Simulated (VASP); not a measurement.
# TiRh (Cm) in VASP: single point with r2SCAN

Aim: the single point of TiRh with r2SCAN.

All numbers are computed with VASP 6.6.1; they aren't measurements. Logs are shortened: lines on timing, memory, paths and dates and some standing lists are left out, and cuts for length are marked.

## (1) The cell of the first run

Symmetry: Cm, No. 8, monoclinic system. The conventional cell has a = 4.226 Å, b = 4.226 Å, c = 3.350 Å, α = 90.00°, β = 90.00°, γ = 90.00°. Ti (site symmetry m) has 1 Rh at 1.56 Å within 2.1 Å. Within 2.1 Å of Rh (site symmetry m) lie 1 Ti at 1.56 Å.

## (2) Single point, r2SCAN (shortest bond scaled by 0.58)

The input, POSCAR:

```
TiRh
1.0
    2.9880000000      0.0000000000      0.0000000000
    0.0000000000      2.9880000000      0.0000000000
    0.0000000000      0.0000000000      3.3500000000
Ti Rh
1 1
Direct
    0.3950000000      0.3950000000      0.3950000000
    0.1050000000      0.1050000000      0.1050000000
```

The input, INCAR.step1:

```
  ALGO = Normal
  EDIFF = 1E-4
  ENCUT = 520
  GGA = PE
  ISMEAR = -1
  LASPH = T
  LCHARG = F
  LREAL = F
  LWAVE = T
  NBANDS = 20
  NELM = 80
  PREC = Accurate
  SIGMA = 0.05
```

The input, INCAR.step2:

```
  ALGO = Normal
  EDIFF = 1E-7
  ENCUT = 520
  ISIF = 2
  ISMEAR = -1
  ISTART = 1
  LASPH = T
  LCHARG = T
  LELF = T
  LMIXTAU = T
  LREAL = F
  LVHAR = T
  LWAVE = F
  METAGGA = R2SCAN
  NBANDS = 20
  NELM = 80
  PREC = Accurate
  SIGMA = 0.05
```

The input, KPOINTS:

```
k-points
0
Gamma
  10 10 9
```

Potentials or basis: VASP PAW PBE potentials, release 64 (Ti_sv, Rh_pv).

Started as:

```console
$ cat potpaw_PBE.64/Ti_sv/POTCAR potpaw_PBE.64/Rh_pv/POTCAR > POTCAR
$ cp INCAR.step1 INCAR
$ mpirun -np 1 vasp_std > vasp.out
$ cp INCAR.step2 INCAR
$ mpirun -np 1 vasp_std > vasp.out
```

OUTCAR:

```text
EDIFF = 1E-7
   ENCUT = 520
   ISIF = 2
   ISMEAR = -1
   ISTART = 1
   LASPH = T
   LREAL = F
   METAGGA = R2SCAN
   NELM = 80
   PREC = Accurate

 ion  position               nearest neighbor table
   1  0.395  0.395  0.395-   2 1.56   2 2.49   2 2.49   2 2.68
   2  0.105  0.105  0.105-   1 1.56   1 2.49   1 2.49   1 2.68

 -----------------------------------------------------------------------------
|                                                                             |
|           W    W    AA    RRRRR   N    N  II  N    N   GGGG   !!!           |
|           W    W   A  A   R    R  NN   N  II  NN   N  G    G  !!!           |
|           W    W  A    A  R    R  N N  N  II  N N  N  G       !!!           |
|           W WW W  AAAAAA  RRRRR   N  N N  II  N  N N  G  GGG   !            |
|           WW  WW  A    A  R   R   N   NN  II  N   NN  G    G                |
|           W    W  A    A  R    R  N    N  II  N    N   GGGG   !!!           |
|                                                                             |
|     The distance between some ions is very small. Please check the          |
|     nearest-neighbor list in the OUTCAR file.                               |
|     I HOPE YOU KNOW WHAT YOU ARE DOING!                                     |
|                                                                             |
 -----------------------------------------------------------------------------

  LATTYP: Found a simple tetragonal cell.
 ALAT       =     2.9880000000
 C/A-ratio  =     1.1211512718

  Lattice vectors:

 A1 = (   2.9880000000,   0.0000000000,   0.0000000000)
 A2 = (   0.0000000000,   2.9880000000,   0.0000000000)
 A3 = (   0.0000000000,   0.0000000000,   3.3500000000)

Analysis of symmetry for initial positions (statically):
=====================================================================
 Subroutine PRICEL returns:
 Original cell was already a primitive cell.

 Routine SETGRP: Setting up the symmetry group for a
 simple tetragonal supercell.

 Subroutine GETGRP returns: Found  2 space group operations
 (whereof  2 operations were pure point group operations)
 out of a pool of 16 trial point group operations.

The static configuration has the point symmetry C_1h.

Analysis of symmetry for dynamics (positions and initial velocities):
=====================================================================
 Subroutine PRICEL returns:
 Original cell was already a primitive cell.

 Routine SETGRP: Setting up the symmetry group for a
 simple tetragonal supercell.

 Subroutine GETGRP returns: Found  2 space group operations
 (whereof  2 operations were pure point group operations)
 out of a pool of 16 trial point group operations.

The dynamic configuration has the point symmetry C_1h.
[... 103 lines left out ...]
   IBRION =     -1    ionic relax: 0-MD 1-quasi-New 2-CG
   NFREE  =      0    steps in history (QN), initial steepest desc. (CG)
   ISIF   =      2    stress and relaxation
   ISYM   =      2    0-nonsym 1-usesym 2-fastsym
   POTIM  = 0.5000    time-step for ionic-motion
   TEBEG  =    0.0;   TEEND  =   0.0 temperature during run
   PSTRESS=    0.0 pullay stress
   NELECT =      27.0000    total number of electrons
   NUPDOWN=      -1.0000    fix difference up-down
   EMIN   =  10.00;   EMAX   =-10.00  energy-range for DOS
   EFERMI =   0.00;   METHOD = LEGACY
   ISMEAR =    -1;   SIGMA  =   0.05  broadening in eV -4-tet -1-fermi 0-gaus
   EFERMI_NEDOS =   21; number of points for ismear=-14 and -15
   IALGO  =     38    algorithm
   IMIX   =      4    mixing-type and parameters
     AMIX     =   0.40;   BMIX     =  1.00
     AMIX_MAG =   1.60;   BMIX_MAG =  1.00
  volume/ion in A,a.u.               =      14.95       100.92
  Fermi-wavevector in a.u.,A,eV,Ry     =   1.582198  2.989920 34.060139  2.503350
  Thomas-Fermi vector in A             =   2.682157
   LORBIT       =      0    0 simple, 1 ext, 2 COOP (PROOUT), +10 PAW based schemes
   METAGGA = R2SCAN    functional components
   LHFCALC =     F    Hartree Fock is set to
   AEXX    =    0.0000 exact exchange contribution
   IVDW    =     0    specifies the selected vdW correction
   LEPSILON=     F    determine dielectric tensor
   LRPA    =     F    only Hartree local field effects (RPA)
 non-spin polarized calculation
  energy-cutoff  :      520.00
  volume of cell :       29.91
 maximum number of plane-waves:       824
 NGX is ok and might be reduce to    24
   NGX = 11   NGY = 11   NGZ = 13

 number of electron      26.9999992 magnetization

 Free energy of the ion-electron system (eV)
  ---------------------------------------------------
  ext. energy  EPLUGINS =         0.00000000
  ---------------------------------------------------
  free energy    TOTEN  =       -29.14185634 eV

  energy without entropy =      -29.13012863  energy(sigma->0) =      -29.13599249

 E-fermi :  11.1374     XC(G=0): -13.4360

 val. band max:       11.1305005756   @ k =  -0.4000  -0.4000   0.2222
 cond. band min:      11.1445253832   @ k =  -0.1000   0.2000   0.2222
 fundamental gap:      0.0140248075
 Fermi energy:        11.1373936070

 k-point     1 :       0.0000    0.0000    0.0000
  band No.  band energies     occupation
      1     -50.5603      2.00000
      2     -40.0856      2.00000
      3     -38.9405      2.00000
      4     -38.9024      2.00000
      5     -23.8136      2.00000
      6     -23.7957      2.00000
[... 541 lines left out ...]
     19      18.3356      0.00000
     20      19.5126      0.00000

 [... further k-points ...]

------------------------ aborting loop because EDIFF is reached ----------------------------------------

  FORCE on cell =-STRESS in cart. coord.  units (eV):
  Direction    XX          YY          ZZ          XY          YZ          ZX
  --------------------------------------------------------------------------------------
  -------------------------------------------------------------------------------------
  Total       24.8487540     24.8487540     26.6032876     16.1069777     18.7583767     18.7583748
  in kB     1331.0954682   1331.0954682   1425.0821457    862.8169083   1004.8467732   1004.8466700
  external PRESSURE =    1362.4243607 kB  Pullay stress =       0.0000000 kB

 VOLUME and BASIS-vectors are now :
 -----------------------------------------------------------------------------
  energy-cutoff  :      520.00
  volume of cell :       29.91
      direct lattice vectors                 reciprocal lattice vectors
     2.988000000  0.000000000  0.000000000     0.334672021  0.000000000  0.000000000
     0.000000000  2.988000000  0.000000000     0.000000000  0.334672021  0.000000000
     0.000000000  0.000000000  3.350000000     0.000000000  0.000000000  0.298507463

 POSITION                                       TOTAL-FORCE (eV/Angst)
 -----------------------------------------------------------------------------------
      1.18026      1.18026      1.32325        21.374072     21.374072     24.951078
      0.31374      0.31374      0.35175       -21.374072    -21.374072    -24.951078
 -----------------------------------------------------------------------------------
    total drift:                               -0.000001     -0.000001     -0.000540

  FREE ENERGIE OF THE ION-ELECTRON SYSTEM (eV)
  ---------------------------------------------------
  free  energy   TOTEN  =       -29.1418563394 eV

  energy  without entropy=      -29.1301286307  energy(sigma->0) =      -29.13599249
```

Wall time 10 min (1 thread of Intel Xeon 8259CL, shared host); peak memory 0.28 GiB.

What came out:

```yaml
Free_energy: -29.1419 eV
Pressure: 136.2 GPa
Largest_force: 39.195 eV/Å
Band_gap_on_the_k_mesh: zero (an odd number of electrons rules out a gap without spin polarisation)
```

Forces in eV/Å, atoms in the order of the input:
```
Ti   21.374  21.374  24.951
Rh  -21.374 -21.374 -24.951
```

Stress tensor (GPa, compression positive):
```
133.11  86.28 100.48
 86.28 133.11 100.48
100.48 100.48 142.51
```

Levels at points of the mesh, in eV from the Fermi level:
```csv
k point,band 11,band 12,band 13,band 14,band 15,band 16
"(0.00, 0.00, 0.00)",-5.30,-4.55,-3.95,0.24,0.67,2.90
"(0.50, 0.00, 0.00)",-5.82,-4.18,-2.25,-1.23,1.10,1.59
"(0.50, 0.50, 0.00)",-5.86,-3.65,-0.34,0.68,1.54,1.63
```

Caveat: the cell differs from its parent crystal (shortest bond scaled by 0.58); atoms lie so close that the PAW spheres overlap strongly, which falsifies energies and pressures; the stress differs along the axes, from 133 to 143 GPa; the PAW data sets were made with another functional, which shifts forces and pressure a little.
